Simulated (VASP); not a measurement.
# KCdF3 (R-3m) in VASP: a series of runs, part 3 of 3

VASP 6.6.1. The steps go on from the part before.

## 7. Single point, PBEsol

INCAR reads:

```
SYSTEM = KCdF3
PREC = Accurate
ENCUT = 520
EDIFF = 1E-7
ISMEAR = 0
SIGMA = 0.05
LREAL = .FALSE.
LASPH = .TRUE.
NELM = 100
ALGO = Normal
ISIF = 2
LWAVE = .FALSE.
LCHARG = .FALSE.
GGA = PS
NBANDS = 29
```

KPOINTS reads:

```
regular mesh
0
G
  6 6 6
  0 0 0
```

POSCAR reads:

```
KCdF3
1.0
    4.3849980619      0.1138960536      0.1138960536
    0.1138960536      4.3849980619      0.1138960536
    0.1138960536      0.1138960536      4.3849980619
K Cd F
1 1 3
Direct
    0.0000000000      0.0000000000      0.0000000000
    0.5000000000      0.5000000000      0.5000000000
    0.0000000000      0.5000000000      0.5000000000
    0.5000000000      0.0000000000      0.5000000000
    0.5000000000      0.5000000000      0.0000000000
```

Potentials or basis: VASP PAW PBE potentials, release 64 (K_sv, Cd, F).

Launch:

```bash
$ cat potpaw_PBE.64/K_sv/POTCAR potpaw_PBE.64/Cd/POTCAR potpaw_PBE.64/F/POTCAR > POTCAR
$ mpirun -np 1 vasp_std > vasp.out
```

OUTCAR:

```text
SYSTEM = KCdF3
   PREC = Accurate
   ENCUT = 520
   EDIFF = 1E-7
   ISMEAR = 0
   LREAL = .FALSE.
   LASPH = .TRUE.
   NELM = 100
   ISIF = 2
   GGA = PS

 ion  position               nearest neighbor table
   1  0.000  0.000  0.000-   2 3.73   2 3.73   2 3.73   2 3.73   2 3.73   2 3.73
   2  0.500  0.500  0.500-   3 2.19   4 2.19   5 2.19   5 2.19   4 2.19   3 2.19   1 3.73   1 3.73
                             1 3.73   1 3.73   1 3.73   1 3.73
   3  0.000  0.500  0.500-   2 2.19   2 2.19
   4  0.500  0.000  0.500-   2 2.19   2 2.19
   5  0.500  0.500  0.000-   2 2.19   2 2.19

  LATTYP: Found a trigonal (rhomboedric) cell.
 ALAT       =     4.3879554037
 COS(alpha) =     0.0525517939

  Lattice vectors:

 A1 = (   4.3849980619,   0.1138960536,   0.1138960536)
 A2 = (   0.1138960536,   4.3849980619,   0.1138960536)
 A3 = (   0.1138960536,   0.1138960536,   4.3849980619)

Analysis of symmetry for initial positions (statically):
=====================================================================
 Subroutine PRICEL returns:
 Original cell was already a primitive cell.

 Routine SETGRP: Setting up the symmetry group for a
 trigonal (rhombohedral) supercell.

 Subroutine GETGRP returns: Found 12 space group operations
 (whereof 12 operations were pure point group operations)
 out of a pool of 12 trial point group operations.

The static configuration has the point symmetry D_3d.

Analysis of symmetry for dynamics (positions and initial velocities):
=====================================================================
 Subroutine PRICEL returns:
 Original cell was already a primitive cell.

 Routine SETGRP: Setting up the symmetry group for a
 trigonal (rhombohedral) supercell.

 Subroutine GETGRP returns: Found 12 space group operations
 (whereof 12 operations were pure point group operations)
 out of a pool of 12 trial point group operations.

The dynamic configuration has the point symmetry D_3d.

 Subroutine INISYM returns: Found 12 space group operations
 (whereof 12 operations are pure point group operations),
 and found     1 'primitive' translations

----------------------------------------------------------------------------------------

                                     Primitive cell

  volume of cell :      84.1480

  direct lattice vectors                    reciprocal lattice vectors
     4.384998062  0.113896054  0.113896054     0.228350585 -0.005781027 -0.005781027
     0.113896054  4.384998062  0.113896054    -0.005781027  0.228350585 -0.005781027
     0.113896054  0.113896054  4.384998062    -0.005781027 -0.005781027  0.228350585

  length of vectors
     4.387955404  4.387955404  4.387955404     0.228496893  0.228496893  0.228496893

  position of ions in fractional coordinates (direct lattice)
     0.000000000  0.000000000  0.000000000
     0.500000000  0.500000000  0.500000000
     0.000000000  0.500000000  0.500000000
     0.500000000  0.000000000  0.500000000
     0.500000000  0.500000000  0.000000000

  ion indices of the primitive-cell ions
   primitive index   ion index
                 1           1
                 2           2
                 3           3
                 4           4
                 5           5

----------------------------------------------------------------------------------------

 KPOINTS: regular mesh

Automatic generation of k-mesh.
 Grid dimensions read from file:
 generate k-points for:    6    6    6

 Generating k-lattice:

  Cartesian coordinates                     Fractional coordinates (reciprocal lattice)
     0.038058431 -0.000963505 -0.000963505     0.166666667  0.000000000  0.000000000
    -0.000963505  0.038058431 -0.000963505     0.000000000  0.166666667  0.000000000
    -0.000963505 -0.000963505  0.038058431     0.000000000  0.000000000  0.166666667

  Length of vectors
     0.038082816  0.038082816  0.038082816

  Shift w.r.t. Gamma in fractional coordinates (k-lattice)
     0.000000000  0.000000000  0.000000000

 Subroutine IBZKPT returns following result:
 ===========================================

 Found     32 irreducible k-points:

 Following reciprocal coordinates:
            Coordinates               Weight
  0.000000  0.000000  0.000000      1.000000
  0.166667  0.000000  0.000000      6.000000
  0.333333  0.000000  0.000000      6.000000
  0.500000  0.000000  0.000000      3.000000
  0.166667  0.166667  0.000000      6.000000
  0.333333  0.166667  0.000000     12.000000
[... 16 lines left out ...]
  0.500000  0.500000  0.166667      6.000000
 -0.333333  0.500000  0.166667     12.000000
 [... further k-points ...]
   k-points           NKPTS =     32   k-points in BZ     NKDIM =     32   number of bands    NBANDS=     29
   number of dos      NEDOS =    301   number of ions     NIONS =      5
   total plane-waves  NPLWV =  46656
   dimension x,y,z NGX =    36 NGY =   36 NGZ =   36
   dimension x,y,z NGXF=    72 NGYF=   72 NGZF=   72
   ions per type =               1   1   3
   NGX,Y,Z   is equivalent  to a cutoff of  13.64, 13.64, 13.64 a.u.
   NGXF,Y,Z  is equivalent  to a cutoff of  27.28, 27.28, 27.28 a.u.
 SYSTEM =  KCdF3
   PREC   = accura    normal or accurate (medium, high low for compatibility)
   ISTART =      0    job   : 0-new  1-cont  2-samecut
   ICHARG =      2    charge: 1-file 2-atom 10-const
   ISPIN  =      1    spin polarized calculation?
   LNONCOLLINEAR =      F non collinear calculations
   LSORBIT =      F    spin-orbit coupling
   LASPH  =      T    aspherical Exc in radial PAW
   ENCUT  =  520.0 eV  38.22 Ry    6.18 a.u.   8.16  8.16  8.16*2*pi/ulx,y,z
   NELM   =    100;   NELMIN=  2; NELMDL= -5     # of ELM steps
   EDIFF  = 0.1E-06   stopping-criterion for ELM
   LREAL  =      F    real-space projection
   EDIFFG = 0.1E-05   stopping-criterion for IOM
   NSW    =      0    number of steps for IOM
   IBRION =     -1    ionic relax: 0-MD 1-quasi-New 2-CG
   NFREE  =      0    steps in history (QN), initial steepest desc. (CG)
   ISIF   =      2    stress and relaxation
   ISYM   =      2    0-nonsym 1-usesym 2-fastsym
   POTIM  = 0.5000    time-step for ionic-motion
   TEBEG  =    0.0;   TEEND  =   0.0 temperature during run
   PSTRESS=    0.0 pullay stress
   NELECT =      42.0000    total number of electrons
   NUPDOWN=      -1.0000    fix difference up-down
   EMIN   =  10.00;   EMAX   =-10.00  energy-range for DOS
   EFERMI =   0.00;   METHOD = LEGACY
   ISMEAR =     0;   SIGMA  =   0.05  broadening in eV -4-tet -1-fermi 0-gaus
   EFERMI_NEDOS =   21; number of points for ismear=-14 and -15
   IALGO  =     38    algorithm
   IMIX   =      4    mixing-type and parameters
     AMIX     =   0.40;   BMIX     =  1.00
     AMIX_MAG =   1.60;   BMIX_MAG =  1.00
  volume/ion in A,a.u.               =      16.83       113.57
  Fermi-wavevector in a.u.,A,eV,Ry     =   1.298604  2.454006 22.944488  1.686372
  Thomas-Fermi vector in A             =   2.429922
   LORBIT       =      0    0 simple, 1 ext, 2 COOP (PROOUT), +10 PAW based schemes
   GGA     = PS    functional components
   LHFCALC =     F    Hartree Fock is set to
   AEXX    =    0.0000 exact exchange contribution
   IVDW    =     0    specifies the selected vdW correction
   LEPSILON=     F    determine dielectric tensor
   LRPA    =     F    only Hartree local field effects (RPA)
 non-spin polarized calculation
 Gauss-broadening in eV      SIGMA  =   0.05
  energy-cutoff  :      520.00
  volume of cell :       84.15
 maximum number of plane-waves:      2290
 NGX is ok and might be reduce to    36
   NGX = 17   NGY = 17   NGZ = 17

 number of electron      41.9999967 magnetization

 Free energy of the ion-electron system (eV)
  ---------------------------------------------------
  ext. energy  EPLUGINS =         0.00000000
  ---------------------------------------------------
  free energy    TOTEN  =       -20.13087852 eV

  energy without entropy =      -20.13087852  energy(sigma->0) =      -20.13087852

 E-fermi :  -1.2955     XC(G=0):  -9.2251

 val. band max:       -1.5745453093   @ k =   0.5000   0.5000   0.5000
 cond. band min:       1.3530671231   @ k =   0.0000   0.0000   0.0000
 fundamental gap:      2.9276124323
 Fermi energy:        -1.2955320447

 k-point     1 :       0.0000    0.0000    0.0000
  band No.  band energies     occupation
      1     -29.0770      2.00000
      2     -22.4397      2.00000
      3     -22.1240      2.00000
      4     -22.1240      2.00000
      5     -12.6114      2.00000
      6     -12.6114      2.00000
[... 757 lines left out ...]
     28       9.1875      0.00000
     29       9.7597      0.00000

 [... further k-points ...]
[... 5 lines left out ...]
  --------------------------------------------------------------------------------------
  -------------------------------------------------------------------------------------
  Total        0.2738710      0.2738710      0.2738710     -0.3448830     -0.3448830     -0.3448830
  in kB        5.2145041      5.2145041      5.2145041     -6.5665725     -6.5665725     -6.5665725
  external PRESSURE =       5.2145041 kB  Pullay stress =       0.0000000 kB

 VOLUME and BASIS-vectors are now :
 -----------------------------------------------------------------------------
  energy-cutoff  :      520.00
  volume of cell :       84.15
      direct lattice vectors                 reciprocal lattice vectors
     4.384998062  0.113896054  0.113896054     0.228350585 -0.005781027 -0.005781027
     0.113896054  4.384998062  0.113896054    -0.005781027  0.228350585 -0.005781027
     0.113896054  0.113896054  4.384998062    -0.005781027 -0.005781027  0.228350585

 POSITION                                       TOTAL-FORCE (eV/Angst)
 -----------------------------------------------------------------------------------
      0.00000      0.00000      0.00000        -0.000000      0.000000      0.000000
      2.30640      2.30640      2.30640         0.000000      0.000000      0.000000
      0.11390      2.24945      2.24945        -0.000000     -0.000000      0.000000
      2.24945      0.11390      2.24945        -0.000000      0.000000     -0.000000
      2.24945      2.24945      0.11390        -0.000000     -0.000000      0.000000
 -----------------------------------------------------------------------------------
    total drift:                                0.000000      0.000000      0.000000

  FREE ENERGIE OF THE ION-ELECTRON SYSTEM (eV)
  ---------------------------------------------------
  free  energy   TOTEN  =       -20.1308785166 eV

  energy  without entropy=      -20.1308785166  energy(sigma->0) =      -20.13087852
```

OSZICAR:

```text
N       E                     dE             d eps       ncg     rms          rms(c)
DAV:   1     0.348783421410E+03    0.34878E+03   -0.23063E+04  1856   0.143E+03
DAV:   2    -0.998386985706E+00   -0.34978E+03   -0.33827E+03  2100   0.384E+02
DAV:   3    -0.219223401659E+02   -0.20924E+02   -0.20827E+02  2334   0.957E+01
DAV:   4    -0.224116366584E+02   -0.48930E+00   -0.48853E+00  2893   0.115E+01
DAV:   5    -0.224144470951E+02   -0.28104E-02   -0.28103E-02  2203   0.906E-01    0.124E+01
DAV:   6    -0.201442732181E+02    0.22702E+01   -0.74321E+00  2485   0.323E+01    0.928E+00
DAV:   7    -0.201638834216E+02   -0.19610E-01   -0.10226E+00  2137   0.707E+00    0.580E+00
DAV:   8    -0.201495556954E+02    0.14328E-01   -0.29472E-01  2140   0.397E+00    0.105E+00
DAV:   9    -0.201297807264E+02    0.19775E-01   -0.81295E-02  2313   0.229E+00    0.143E-01
DAV:  10    -0.201306869432E+02   -0.90622E-03   -0.56452E-03  2087   0.634E-01    0.142E-01
DAV:  11    -0.201308384266E+02   -0.15148E-03   -0.20250E-04  2564   0.110E-01    0.796E-02
DAV:  12    -0.201308760241E+02   -0.37597E-04   -0.21739E-04  1996   0.114E-01    0.231E-02
DAV:  13    -0.201308785092E+02   -0.24850E-05   -0.97527E-06  2356   0.244E-02    0.364E-03
DAV:  14    -0.201308786816E+02   -0.17240E-06   -0.46108E-07  2004   0.845E-03    0.393E-03
DAV:  15    -0.201308785005E+02    0.18112E-06   -0.41991E-07  2008   0.480E-03    0.540E-04
DAV:  16    -0.201308785166E+02   -0.16114E-07   -0.15207E-08  1257   0.999E-04
   1 F= -.20130879E+02 E0= -.20130879E+02  d E =-.554741E-16
```

stdout:

```text
POSCAR found type information on POSCAR K CdF
 POSCAR found :  3 types and       5 ions
 scaLAPACK will be used
 -----------------------------------------------------------------------------
|                                                                             |
|                                                                             |
|     You enforced a specific xc type in the INCAR file but a different       |
|     I HOPE YOU KNOW WHAT YOU ARE DOING!                                     |
|                                                                             |
 -----------------------------------------------------------------------------

 LDA part: xc-table for (Slater+PW92), standard interpolation
 POSCAR, INCAR and KPOINTS ok, starting setup
 FFT: planning ... GRIDC
 FFT: planning ... GRID_SOFT
 FFT: planning ... GRID
 WAVECAR not read
 entering main loop
```

It took 55 s on 1 thread of Intel Xeon Platinum 8488C (Sapphire Rapids), shared host; peak memory 0.24 GiB.

What came out:

* Free energy: -20.1309 eV
* Pressure: 0.5 GPa
* Band gap on the k mesh: 2.93 eV (least direct gap 4.56 eV)

Caveat: the PAW data sets were made with another functional, which shifts forces and pressure a little.

## 8. Summary

```csv
cell,gap on the mesh (eV),pressure (GPa)
"a = 4.488 Å, angles 101.4°, 5 atoms",2.70,-1.1
"a = 4.506 Å, angles 75.7°, 5 atoms",2.60,-1.3
"a = 4.608 Å, angles 105.7°, 5 atoms",2.20,-1.8
"a = 4.407 Å, angles 95.9°, 5 atoms",2.90,0.1
"a = 4.688 Å, angles 67.3°, 5 atoms",1.37,-1.7
"a = 4.388 Å, angles 87.0°, 5 atoms",2.93,0.5
```

Alike in all rows: task single point; level PBEsol; potentials or basis VASP PAW PBE potentials, release 64 (K_sv, Cd, F); no spin polarisation; k mesh 6 × 6 × 6; cutoff (eV) 520; smearing gaussian 0.05 eV.

Caveats: the PAW data sets were made with another functional, which shifts forces and pressure a little.

Total energies depend on the potentials used, so only differences within one code and one set of settings carry meaning.
